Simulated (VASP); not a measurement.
A run of VASP 6.6.1:

Contents of INCAR:

```
SYSTEM = ZrNbB4
  PREC = Accurate
  ENCUT = 400
  EDIFF = 1E-7
  ISMEAR = 0
  SIGMA = 0.01
  LREAL = .False.
  LASPH = .True.
  NELM = 100
  ALGO = Normal
  ISIF = 2
  LWAVE = .False.
  LCHARG = .False.
  GGA = PE
  NBANDS = 28
```

KPOINTS

```
regular mesh
0
Gamma
  10 10 4
  0 0 0
```

File POSCAR:

```
ZrNbB4
1.0
    3.1384436359      0.0000000000      0.0000000000
   -1.5692218179      2.7179719170      0.0000000000
    0.0000000000      0.0000000000      6.8857281300
Nb Zr B
1 1 4
Direct
    0.0003620000     -0.0020110000      0.0005710000
   -0.0005320000      0.0017860000      0.4986330000
    0.6694220000      0.3340590000      0.2437430000
    0.6639290000      0.3321290000      0.7586810000
    0.3270560000      0.6683510000      0.2397640000
    0.3361620000      0.6653600000      0.7593010000
```

Potentials or basis: VASP PAW PBE potentials, release 64 (Nb_sv, Zr_sv, B_s).

Launch:

```sh
$ cat potpaw_PBE.64/Nb_sv/POTCAR potpaw_PBE.64/Zr_sv/POTCAR potpaw_PBE.64/B_s/POTCAR > POTCAR
$ mpirun -np 1 vasp_std > vasp.out
```

Hardware: 1 thread of Intel(R) Xeon(R) 6975P-C (Granite Rapids) (shared host).

Q: Estimate the wall time of this run.

A: Run time: 110 s on 1 thread of Intel(R) Xeon(R) 6975P-C (Granite Rapids) (shared host), peak memory 0.31 GiB. Counts: scf iterations 15, k points 204.
